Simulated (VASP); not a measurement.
# EuZn2P2 with PBEsol + U: from relaxation to properties, part 2 of 2

How well does PBEsol + U reproduce what experiment finds for EuZn2P2? The cell is relaxed first, and properties follow on it. The start is a computed cell from the Materials Project.

VASP 6.6.1, plane waves and PAW; the level of theory is named at each step.

Still holding for the runs below: The cell holds one magnetic atom, so no antiferromagnetic order fits into it.

So far. Step 5 (Bands along the symmetry lines (PBEsol + U)): There is no gap at this level; the bands overlap by 0.06 eV. Step 6 (Density of states (PBEsol + U)): The finer mesh and the other smearing move the Fermi level by +0.04 eV from the 6×6×4 run, a small shift, which tests the Fermi level alone. The relaxed cell has a = 4.031, c = 6.853 Å (conventional setting).

### Step 7. Vibrations at Γ (PBEsol + U)

Zone-centre modes test whether the atoms sit at a minimum within this cell. IBRION = 6 takes the force constants from differences of forces between displaced cells, so the forces must be tight.

File INCAR:

```
SYSTEM = EuZn2P2
PREC = Accurate
ENCUT = 450
EDIFF = 1E-08
NELM = 150
ISMEAR = 1
SIGMA = 0.2
LREAL = .FALSE.
ALGO = Normal
GGA = PS
NBANDS = 34
ISPIN = 2
MAGMOM = 6.703 -0.004 -0.004 -0.028 -0.028
LDAU = .TRUE.
LDAUTYPE = 2
LDAUL = 3 -1 -1
LDAUU = 5 0 0
LDAUJ = 0 0 0
LDAUPRINT = 1
LASPH = .TRUE.
LMAXMIX = 6
AMIX = 0.2
BMIX = 1E-04
AMIX_MAG = 0.8
BMIX_MAG = 1E-04
LORBIT = 11
LWAVE = .FALSE.
LCHARG = .FALSE.
KPAR = 4
IBRION = 6
NFREE = 2
POTIM = 0.015
ISIF = 2
NSW = 1
```

File POSCAR:

```
EuZn2P2
1.0
    4.0311289793      0.0000000000      0.0000000000
   -2.0155644897      3.4910601020      0.0000000000
    0.0000000000      0.0000000000      6.8528054717
Eu Zn P
1 2 2
Direct
    0.0000000000      0.0000000000      0.0000000000
    0.6666666700      0.3333333300      0.3670823366
    0.3333333300      0.6666666700      0.6329176634
    0.6666666700      0.3333333300      0.7313553641
    0.3333333300      0.6666666700      0.2686446359
```

File KPOINTS:

```
Automatic mesh
0
Gamma
9 9 5
0 0 0
```

PAW data sets: Eu, Zn and P (PBE family, release 64).

Started as:

```
$ mpirun -np 4 vasp_std
```

The job ended after 13 min (4 MPI ranks of Intel Xeon 6975P-C (Granite Rapids), shared host; peak memory 5.5 GiB; 53 min of CPU time).

The last energy, forces, stress and levels in OUTCAR belong to the last displaced cell, not to the cell of POSCAR. DFT+U on an f shell has many metastable occupations, and no search among them was made.

Numbers from this step:

```
bands                     : 34
pressure of the cell      : -0.02237 GPa
largest force of the cell : 0.005357 eV/Å
```

Modes at Γ, with each element's share of the kinetic energy:

| mode | frequency (cm⁻¹) | symmetry | Eu % | Zn % | P % |
| --- | --- | --- | --- | --- | --- |
| 1 | -0.3 | acoustic | 44 | 38 | 18 |
| 2 | -0.3 | acoustic | 44 | 38 | 18 |
| 3 | -0.1 | acoustic | 44 | 38 | 18 |
| 4 | 84.0 | Eg | 0 | 77 | 23 |
| 5 | 84.0 | Eg | 0 | 77 | 23 |
| 6 | 101.7 | Eu | 55 | 40 | 5 |
| 7 | 101.7 | Eu | 55 | 40 | 5 |
| 8 | 137.3 | A1g | 0 | 99 | 1 |
| 9 | 143.2 | A2u | 56 | 29 | 15 |
| 10 | 215.5 | A2u | 0 | 33 | 67 |
| 11 | 268.5 | Eu | 2 | 22 | 77 |
| 12 | 268.5 | Eu | 2 | 22 | 77 |
| 13 | 282.7 | Eg | 0 | 23 | 77 |
| 14 | 282.7 | Eg | 0 | 23 | 77 |
| 15 | 296.1 | A1g | 0 | 1 | 99 |

Displacements in mode 4 (84.0 cm⁻¹), the largest set to 1:
```
Eu1  0.00  0.00  0.00
Zn2 -0.90 -1.00  0.00
Zn3  0.90  1.00  0.00
P4   0.72  0.80  0.00
P5  -0.72 -0.80  0.00
```

Displacements in mode 15 (296.1 cm⁻¹), the largest set to 1:
```
Eu1  0.00  0.00  0.00
Zn2  0.00  0.00 -0.08
Zn3  0.00  0.00  0.08
P4   0.00  0.00  1.00
P5   0.00  0.00 -1.00
```

The three acoustic modes lie within 0.3 cm⁻¹ of zero, and all others are real. By the characters of their eigenvectors the optical modes sort into (cm⁻¹) Raman active: Eg 84, A1g 137, Eg 283, A1g 296; infrared active: Eu 102, A2u 143, A2u 215, Eu 268. With a centre of inversion no mode is active in both.

### Step 8. Independent-particle dielectric function (PBEsol + U)

LOPTICS sums transitions from filled to empty bands. NBANDS is raised for it.

INCAR, as its differences from that of step 7:

```diff
@@ -3,6 +3,6 @@
 ENCUT = 450
-EDIFF = 1E-08
+EDIFF = 1E-06
 NELM = 150
-ISMEAR = 1
-SIGMA = 0.2
+ISMEAR = 0
+SIGMA = 0.05
 LREAL = .FALSE.
@@ -10,3 +10,3 @@
 GGA = PS
-NBANDS = 34
+NBANDS = 65
 ISPIN = 2
@@ -29,6 +29,4 @@
 KPAR = 4
-IBRION = 6
-NFREE = 2
-POTIM = 0.015
-ISIF = 2
-NSW = 1
+LOPTICS = .TRUE.
+NEDOS = 1500
+CSHIFT = 0.1
```

POSCAR is that of step 7.

KPOINTS is that of step 7.

Started as:

```
$ mpirun -np 4 vasp_std
```

The job ended after 76 s (4 MPI ranks; peak memory 3.9 GiB).

These are independent-particle spectra without excitons or local fields, and fine structure depends on the mesh and on CSHIFT. The intraband (Drude) part is not in this spectrum.

This step gave:

```
SCF cycles              : 16
bands                   : 65
energy at zero smearing : -29.38 eV
Fermi energy            : 4.481 eV
pressure                : 0.02172 GPa
```

The imaginary dielectric function has structure finer than the step of the table below, so its rows give means over 0.5 eV, whole bins alone (the curve runs from 0 to 25.0 eV). Peaks (eV: height): xx 0.78: 11.4, 3.16: 18.7, 4.25: 17.0; zz 1.30: 9.76, 2.43: 17.1, 2.95: 12.8, 3.47: 15.7, 4.66: 14.8, 5.49: 15.0.

Imaginary dielectric function against photon energy; means over each step:

| photon energy (eV) | xx | zz |
| --- | --- | --- |
| 0.5 | 4.58 | 1.89 |
| 1.0 | 8.29 | 4.87 |
| 1.5 | 6.59 | 7.41 |
| 2.0 | 9.37 | 8.52 |
| 2.5 | 12.1 | 13.9 |
| 3.0 | 14.9 | 11.3 |
| 3.5 | 15.9 | 14.1 |
| 4.0 | 13.9 | 11.3 |
| 4.5 | 15.8 | 12.9 |
| 5.0 | 12.2 | 13.0 |
| 5.5 | 10.1 | 13.6 |
| 6.0 | 7.15 | 10.1 |
| 6.5 | 5.36 | 7.60 |
| 7.0 | 3.84 | 4.25 |
| 7.5 | 3.49 | 3.05 |
| 8.0 | 2.61 | 2.26 |
| 8.5 | 2.42 | 1.92 |
| 9.0 | 2.16 | 1.77 |
| 9.5 | 1.88 | 1.72 |
| 10.0 | 1.75 | 1.68 |
| 10.5 | 1.60 | 1.55 |
| 11.0 | 1.36 | 1.33 |
| 11.5 | 1.31 | 1.17 |
| 12.0 | 1.20 | 1.06 |
| 12.5 | 0.972 | 0.885 |
| 13.0 | 0.813 | 0.789 |
| 13.5 | 0.666 | 0.633 |
| 14.0 | 0.618 | 0.588 |
| 14.5 | 0.511 | 0.510 |
| 15.0 | 0.466 | 0.486 |
| 15.5 | 0.425 | 0.436 |
| 16.0 | 0.387 | 0.349 |
| 16.5 | 0.379 | 0.311 |
| 17.0 | 0.349 | 0.332 |
| 17.5 | 0.384 | 0.390 |
| 18.0 | 0.479 | 0.473 |
| 18.5 | 0.501 | 0.522 |
| 19.0 | 0.571 | 0.521 |
| 19.5 | 0.622 | 0.642 |
| 20.0 | 0.761 | 0.808 |
| 20.5 | 0.720 | 0.782 |
| 21.0 | 0.790 | 0.848 |
| 21.5 | 0.780 | 0.836 |
| 22.0 | 0.789 | 0.850 |
| 22.5 | 0.784 | 0.737 |
| 23.0 | 0.840 | 0.811 |
| 23.5 | 0.804 | 0.728 |
| 24.0 | 0.749 | 0.721 |
| 24.5 | 0.880 | 0.711 |

Table of real dielectric function by photon energy:

| photon energy (eV) | xx | zz |
| --- | --- | --- |
| 0.0 | 19.6 | 16.5 |
| 0.5 | 23.0 | 18.2 |
| 1.0 | 14.0 | 17.6 |
| 1.5 | 14.8 | 13.2 |
| 2.0 | 16.8 | 15.3 |
| 2.5 | 11.2 | 8.92 |
| 3.0 | 13.6 | 9.10 |
| 3.5 | 5.48 | 6.95 |
| 4.0 | 5.44 | 4.51 |
| 4.5 | -0.0930 | 5.39 |
| 5.0 | -2.55 | 0.500 |
| 5.5 | -3.73 | -1.04 |
| 6.0 | -4.59 | -4.15 |
| 6.5 | -4.07 | -5.54 |
| 7.0 | -3.26 | -5.42 |
| 7.5 | -2.92 | -3.65 |
| 8.0 | -2.33 | -2.95 |
| 8.5 | -1.78 | -2.08 |
| 9.0 | -1.72 | -1.69 |
| 9.5 | -1.38 | -1.32 |
| 10.0 | -1.20 | -1.21 |
| 10.5 | -1.08 | -1.04 |
| 11.0 | -0.944 | -1.01 |
| 11.5 | -0.794 | -0.823 |
| 12.0 | -0.742 | -0.740 |
| 12.5 | -0.683 | -0.630 |
| 13.0 | -0.561 | -0.500 |
| 13.5 | -0.400 | -0.389 |
| 14.0 | -0.252 | -0.202 |
| 14.5 | -0.173 | -0.144 |
| 15.0 | -0.0187 | 0.0184 |
| 15.5 | 0.0707 | 0.0545 |
| 16.0 | 0.181 | 0.164 |
| 16.5 | 0.310 | 0.328 |
| 17.0 | 0.404 | 0.463 |
| 17.5 | 0.537 | 0.582 |
| 18.0 | 0.605 | 0.667 |
| 18.5 | 0.644 | 0.648 |
| 19.0 | 0.711 | 0.734 |
| 19.5 | 0.730 | 0.809 |
| 20.0 | 0.727 | 0.854 |
| 20.5 | 0.569 | 0.601 |
| 21.0 | 0.665 | 0.646 |
| 21.5 | 0.607 | 0.611 |
| 22.0 | 0.502 | 0.467 |
| 22.5 | 0.547 | 0.503 |
| 23.0 | 0.473 | 0.324 |
| 23.5 | 0.375 | 0.377 |
| 24.0 | 0.392 | 0.304 |
| 24.5 | 0.293 | 0.285 |

### Step 9. Band structure (PBEsol + U + SOC)

This step: PBEsol, DFT+U (Eu f 5 eV), spin-orbit coupling, spin-polarised from a ferromagnetic start; plane waves and PAW (Eu, Zn, P) (VASP 6.6.1).

Levels along the symmetry lines show where the bands peak and cross; KPOINTS_OPT computes them in the converged potential. Spin-orbit coupling needs spinors and the noncollinear program, where each band holds one electron.

File INCAR:

```
SYSTEM = EuZn2P2
PREC = Accurate
ENCUT = 450
EDIFF = 1E-06
NELM = 150
ISMEAR = 0
SIGMA = 0.05
LREAL = .FALSE.
ALGO = Normal
GGA = PS
LNONCOLLINEAR = .TRUE.
MAGMOM = 0 0 6.703 0 0 -0.004 0 0 -0.004 0 0 -0.028 0 0 -0.028
NBANDS = 62
GGA_COMPAT = .FALSE.
LASPH = .TRUE.
LSORBIT = .TRUE.
LORBMOM = .TRUE.
ISYM = -1
LDAU = .TRUE.
LDAUTYPE = 2
LDAUL = 3 -1 -1
LDAUU = 5 0 0
LDAUJ = 0 0 0
LDAUPRINT = 1
LMAXMIX = 6
AMIX = 0.2
BMIX = 1E-04
AMIX_MAG = 0.8
BMIX_MAG = 1E-04
LORBIT = 11
LWAVE = .FALSE.
LCHARG = .FALSE.
KPAR = 4
```

POSCAR is that of step 8.

File KPOINTS:

```
Automatic mesh
0
Gamma
5 5 3
0 0 0
```

File KPOINTS_OPT:

```
Line mode
16
Line-mode
Reciprocal
  0.00000000   0.00000000   0.00000000 GAMMA
  0.50000000   0.00000000   0.00000000 M

  0.50000000   0.00000000   0.00000000 M
  0.33333333   0.33333333   0.00000000 K

  0.33333333   0.33333333   0.00000000 K
  0.00000000   0.00000000   0.00000000 GAMMA

  0.00000000   0.00000000   0.00000000 GAMMA
  0.00000000   0.00000000   0.50000000 A

  0.00000000   0.00000000   0.50000000 A
  0.50000000   0.00000000   0.50000000 L

  0.50000000   0.00000000   0.50000000 L
  0.33333333   0.33333333   0.50000000 H

  0.33333333   0.33333333   0.50000000 H
  0.00000000   0.00000000   0.50000000 A

  0.50000000   0.00000000   0.50000000 L
  0.50000000   0.00000000   0.00000000 M

  0.33333333   0.33333333   0.00000000 K
  0.33333333   0.33333333   0.50000000 H
```

Started as:

```
$ mpirun -np 4 vasp_ncl
```

Elapsed: 9.2 min, on 4 MPI ranks; peak memory 4 GiB.

Numbers from this step:

```
SCF cycles                                        : 27
bands                                             : 62
irreducible k-points                              : 75
free energy (TOTEN)                               : -29.90 eV
energy at zero smearing                           : -29.90 eV
Fermi energy                                      : 4.543 eV
pressure                                          : -0.02142 GPa
moment of the cell, from the last line of the log : 0.007815, -7.04e-4, 6.962 μB
```

Spin moment in the PAW sphere by atom:

| atom | x (μB) | y (μB) | z (μB) | size |
| --- | --- | --- | --- | --- |
| Eu1 | 0.01 | 0.00 | 6.67 | 6.67 |
| Zn2 | 0.00 | 0.00 | 0.00 | 0.00 |
| Zn3 | 0.00 | 0.00 | 0.00 | 0.00 |
| P4 | 0.00 | 0.00 | -0.03 | 0.03 |
| P5 | 0.00 | 0.00 | -0.03 | 0.03 |

Orbital moment by atom:

| atom | x (μB) | y (μB) | z (μB) | size |
| --- | --- | --- | --- | --- |
| Eu1 | 0.0000 | 0.0000 | -0.0490 | 0.0490 |
| Zn2 | 0.0000 | 0.0000 | 0.0000 | 0.0000 |
| Zn3 | 0.0000 | 0.0000 | 0.0000 | 0.0000 |
| P4 | 0.0000 | 0.0000 | 0.0020 | 0.0020 |
| P5 | 0.0000 | 0.0000 | 0.0020 | 0.0020 |

On-site spin-orbit energy by atom:

| atom | on-site spin-orbit energy (eV) |
| --- | --- |
| Eu1 | -1.12 |
| Zn2 | -0.01 |
| Zn3 | -0.01 |
| P4 | 0.00 |
| P5 | 0.00 |

The electronic bands at the labelled points (eV, zero at the Fermi level; # counts the bands kept):

| point | #36 | #37 | #38 | #39 | #40 | #41 | #42 | #43 |
| --- | --- | --- | --- | --- | --- | --- | --- | --- |
| Γ | -0.52 | -0.11 | -0.04 | 0.05 | 0.39 | 0.66 | 0.79 | 1.20 |
| 0.47 of the way | -0.96 | -0.84 | -0.69 | -0.57 | 0.63 | 0.90 | 1.79 | 2.06 |
| M | -1.05 | -0.87 | -0.79 | -0.68 | -0.08 | 0.17 | 2.29 | 2.59 |
| 0.47 of the way | -1.05 | -0.93 | -0.80 | -0.70 | 1.22 | 1.40 | 2.45 | 2.74 |
| K | -1.05 | -0.95 | -0.80 | -0.71 | 2.68 | 2.71 | 2.75 | 2.81 |
| 0.47 of the way | -1.02 | -0.91 | -0.77 | -0.61 | 1.31 | 1.66 | 1.95 | 2.10 |
| Γ | -0.52 | -0.11 | -0.04 | 0.05 | 0.39 | 0.66 | 0.79 | 1.20 |
| 0.53 of the way | -0.87 | -0.69 | -0.41 | -0.26 | 0.34 | 0.37 | 1.65 | 1.69 |
| A | -0.98 | -0.73 | -0.68 | -0.46 | 0.25 | 0.36 | 1.72 | 1.82 |
| 0.53 of the way | -0.98 | -0.86 | -0.77 | -0.58 | 0.74 | 0.99 | 1.71 | 1.85 |
| L | -0.93 | -0.77 | -0.69 | -0.50 | -0.05 | 0.38 | 1.23 | 1.32 |
| 0.47 of the way | -1.02 | -0.90 | -0.75 | -0.66 | 0.60 | 0.95 | 2.08 | 2.22 |
| H | -1.05 | -0.93 | -0.78 | -0.70 | 1.49 | 1.54 | 1.82 | 1.90 |
| 0.47 of the way | -1.01 | -0.88 | -0.78 | -0.68 | 1.33 | 1.44 | 1.58 | 1.70 |
| A | -0.98 | -0.73 | -0.68 | -0.46 | 0.25 | 0.36 | 1.72 | 1.82 |
| jump to L | -0.93 | -0.77 | -0.69 | -0.50 | -0.05 | 0.38 | 1.23 | 1.32 |
| 0.47 of the way | -1.04 | -0.83 | -0.78 | -0.62 | 0.04 | 0.32 | 1.94 | 1.98 |
| M | -1.05 | -0.87 | -0.79 | -0.68 | -0.08 | 0.17 | 2.29 | 2.59 |
| jump to K | -1.05 | -0.95 | -0.80 | -0.71 | 2.68 | 2.71 | 2.75 | 2.81 |
| 0.47 of the way | -1.05 | -0.94 | -0.79 | -0.71 | 1.98 | 2.00 | 2.29 | 2.32 |
| H | -1.05 | -0.93 | -0.78 | -0.70 | 1.49 | 1.54 | 1.82 | 1.90 |

Of the projections kept (Eu, Zn, P), the largest for each band there; the rest of the weight can lie on other orbitals:

| point | #36 | #37 | #38 | #39 | #40 | #41 | #42 | #43 |
| --- | --- | --- | --- | --- | --- | --- | --- | --- |
| Γ | P 0.71 | P 0.43 | Eu 0.43 | Eu 0.54 | Zn 0.76 | Zn 0.51 | Eu 0.55 | P 0.43 |
| M | Eu 1.00 | Eu 0.99 | Eu 0.99 | Eu 0.99 | Zn 0.48 | Zn 0.56 | Zn 0.45 | Zn 0.49 |
| K | Eu 1.00 | Eu 1.00 | Eu 0.99 | Eu 1.00 | Eu 0.46 | Eu 0.45 | Eu 0.42 | Zn 0.45 |
| Γ | P 0.71 | P 0.43 | Eu 0.43 | Eu 0.54 | Zn 0.76 | Zn 0.51 | Eu 0.55 | P 0.43 |
| A | Eu 0.96 | Eu 0.99 | Eu 0.75 | Eu 0.82 | Zn 0.64 | Zn 0.69 | Zn 0.61 | Zn 0.52 |
| L | Eu 0.96 | Eu 0.98 | Eu 0.83 | Eu 0.88 | Eu 0.67 | Eu 0.60 | Zn 0.77 | Zn 0.67 |

There is no gap at this level; the bands overlap by 0.12 eV.

### Step 10. Relaxing the atoms (PBEsol + U), changed input

This step: PBEsol, DFT+U (Eu f 5 eV), spin-polarised from a ferromagnetic start; plane waves and PAW (Eu, Zn, P) (VASP 6.6.1).

With the cell held (ISIF = 2), the atoms move to where the forces vanish. Some settings are moved from the usual, to see what they do.

File INCAR:

```
SYSTEM = EuZn2P2
PREC = Accurate
ENCUT = 800
EDIFF = 1E-06
NELM = 150
ISMEAR = 0
SIGMA = 0.05
LREAL = .FALSE.
ALGO = Normal
GGA = PS
NBANDS = 34
ISPIN = 2
MAGMOM = 6.703 -0.004 -0.004 -0.028 -0.028
LDAU = .TRUE.
LDAUTYPE = 2
LDAUL = 3 -1 -1
LDAUU = 5 0 0
LDAUJ = 0 0 0
LDAUPRINT = 1
LASPH = .TRUE.
LMAXMIX = 6
AMIX = 0.2
BMIX = 1E-04
AMIX_MAG = 0.8
BMIX_MAG = 1E-04
LORBIT = 11
LWAVE = .FALSE.
LCHARG = .FALSE.
KPAR = 4
IBRION = 3
NSW = 60
ISIF = 2
EDIFFG = -0.01
POTIM = 0.1
SMASS = 0.4
```

POSCAR is that of step 9.

KPOINTS is that of step 9.

Started as:

```
$ mpirun -np 4 vasp_std
```

Elapsed: 73 s, on 4 MPI ranks; peak memory 2 GiB; 4.8 min of CPU time.

Direct gaps are counted within one spin. This mesh shows a gap, but another run on the same cell finds none, so it misses the points where the bands meet.

No atom moved by 0.005 Å in the relaxation.

Numbers from this step:

```
bands                                             : 34
irreducible k-points                              : 12
free energy (TOTEN)                               : -29.34 eV
energy at zero smearing                           : -29.34 eV
pressure                                          : 0.2303 GPa
moment of the cell, from the last line of the log : 7 μB
least direct gap on the k-mesh, within one spin   : 0.6561 eV
SCF cycles over all ionic steps                   : 26
```

It ends with a largest force of 0.009 eV/Å.

### Step 11. Results

| Quantity | Value |
| --- | --- |
| relaxed volume | 19.29 Å³/atom |
| relaxed conventional cell a, b, c | 4.031, 4.031, 6.853 Å; angles 90.0, 90.0, 120.0° |
| space group after relaxing, within 0.02 Å | P-3m1 (No. 164) |
| moment of the cell (6×6×4 mesh) | 7 μB |
| largest site moment (6×6×4 mesh) | 6.70 μB on Eu1 |
| band gap | none; bands overlap by 0.06 eV |
| DOS at the Fermi level | 0.00661 states/eV/cell |
| highest zone-centre mode | 296 cm⁻¹ |
| band gap (PBEsol + U + SOC) | none; bands overlap by 0.12 eV |

In words: With PBEsol + U, EuZn2P2 relaxes to 19.29 Å³/atom in space group P-3m1, has bands that overlap by only 0.06 eV (a semimetal, or a small gap that this level closes) and keeps moments of up to 6.70 μB (6×6×4 mesh). Bands along the symmetry lines (PBEsol + U), spin down: The path shows an indirect gap of 0.73 eV (valence top at Γ, conduction bottom at M). The least direct gap is 0.95 eV. Vibrations at Γ (PBEsol + U): The highest mode in this list at Γ, 296.1 cm⁻¹, is mostly motion of P (99 % of the kinetic energy). Band structure (PBEsol + U + SOC): Of the orbital moment by atom, the largest in size is 0.0490 μB, on Eu1. Band structure (PBEsol + U + SOC): Of the bands kept, 2 cross the Fermi level on this path (spinor bands, one electron each). Only the typed magnetic starts were tried, so the magnetic ground state may differ and with it the other results. Only ferromagnetic starts were used, while the crystal orders antiferromagnetically, so what depends on the order belongs to another state. Modes at Γ alone can't show that the crystal is stable at other wave vectors. No search among competing phases was made, and a listed structure need not be the one stable at ambient conditions. All values are for a static lattice at zero temperature.

Comparison with the measured values:

| quantity | measured | PBEsol, DFT+U |
| --- | --- | --- |
| lattice constant a (Å) | 4.08497 | 4.031 (-1.3 %) |
| lattice constant c (Å) | 7.0019 | 6.853 (-2.1 %) |
| moment of Eu (spin moment of the cell, by atom) (μB) | 6.8 | 7.00 (+2.9 %) |

Measured values from arxiv:2203.12739 (2022) and arxiv:2307.11924 (2023).

Verdict: The lattice constant a is off by -1.3 %. The lattice constant c is off by -2.1 %. The moment of Eu is off by +2.9 %. For lattice constants the calculation has a static lattice, without zero-point motion or thermal expansion (measured at up to 213 K).

[Lines on the potential files, build, host, timing and source positions are cut from VASP's logs without a mark.]

[Logs are printed without paths, hosts, clocks, repeated set-up lines and the standing remarks that a program may print on its own settings, such as how far it seeks lower states.]

[Hosts, paths, dates, database ids (printed as entryN), source tags and the programs' standing remarks are cut or masked in the printed files.]

[A measured line is paired with the nearest computed mode of its activity, which favours agreement.]

[In band tables of VASP the shares of atoms and orbitals are scaled to a sum of 1 inside the atoms' spheres.]
